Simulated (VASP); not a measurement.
Here is a VASP 6.6.1 calculation.

File INCAR:

```
SYSTEM = Ga2Cu
PREC = Accurate
ENCUT = 520
EDIFF = 1E-6
ISMEAR = -1
SIGMA = 0.08
LREAL = .FALSE.
LASPH = .TRUE.
NELM = 100
ALGO = Normal
ISIF = 2
LWAVE = .FALSE.
LCHARG = .FALSE.
GGA = PS
NBANDS = 26
```

File KPOINTS:

```
regular mesh
0
G
  14 14 7
  0 0 0
```

Contents of POSCAR:

```
Ga2Cu
1.0
    2.8300000000      0.0000000000      0.0000000000
    0.0000000000      2.8300000000      0.0000000000
    0.0000000000      0.0000000000      5.7806100000
Ga Cu
2 1
Direct
    0.5000000000      0.5000000000      0.2950000000
    0.5000000000      0.5000000000      0.7050000000
    0.0000000000      0.0000000000      0.0000000000
```

Potentials or basis: VASP PAW PBE potentials, release 64 (Ga_d, Cu).

Command:

```bash
$ cat potpaw_PBE.64/Ga_d/POTCAR potpaw_PBE.64/Cu/POTCAR > POTCAR
$ mpirun -np 1 vasp_std > vasp.out
```

**Question.** Predict the largest force.

**Answer.** 1.131 eV/Å.

**Question.** What does it give for the band gap on the k mesh?

**Answer.** Zero (an odd number of electrons rules out a gap without spin polarisation).

Stress tensor (GPa, compression positive):
```
-4.21  0.00  0.00
 0.00 -4.21  0.00
 0.00  0.00  1.17
```

Caveat: the cell differs from its parent crystal (zz strain of -1 %); the stress differs along the axes, from -4 to 1 GPa; the PAW data sets were made with another functional, which shifts forces and pressure a little.

Timing: the PBEsol single point behind this (3 atoms in its input) took 2.5 min of wall time on one MPI rank of virtual AMD Turin. The host was shared with other jobs, which can slow a run.
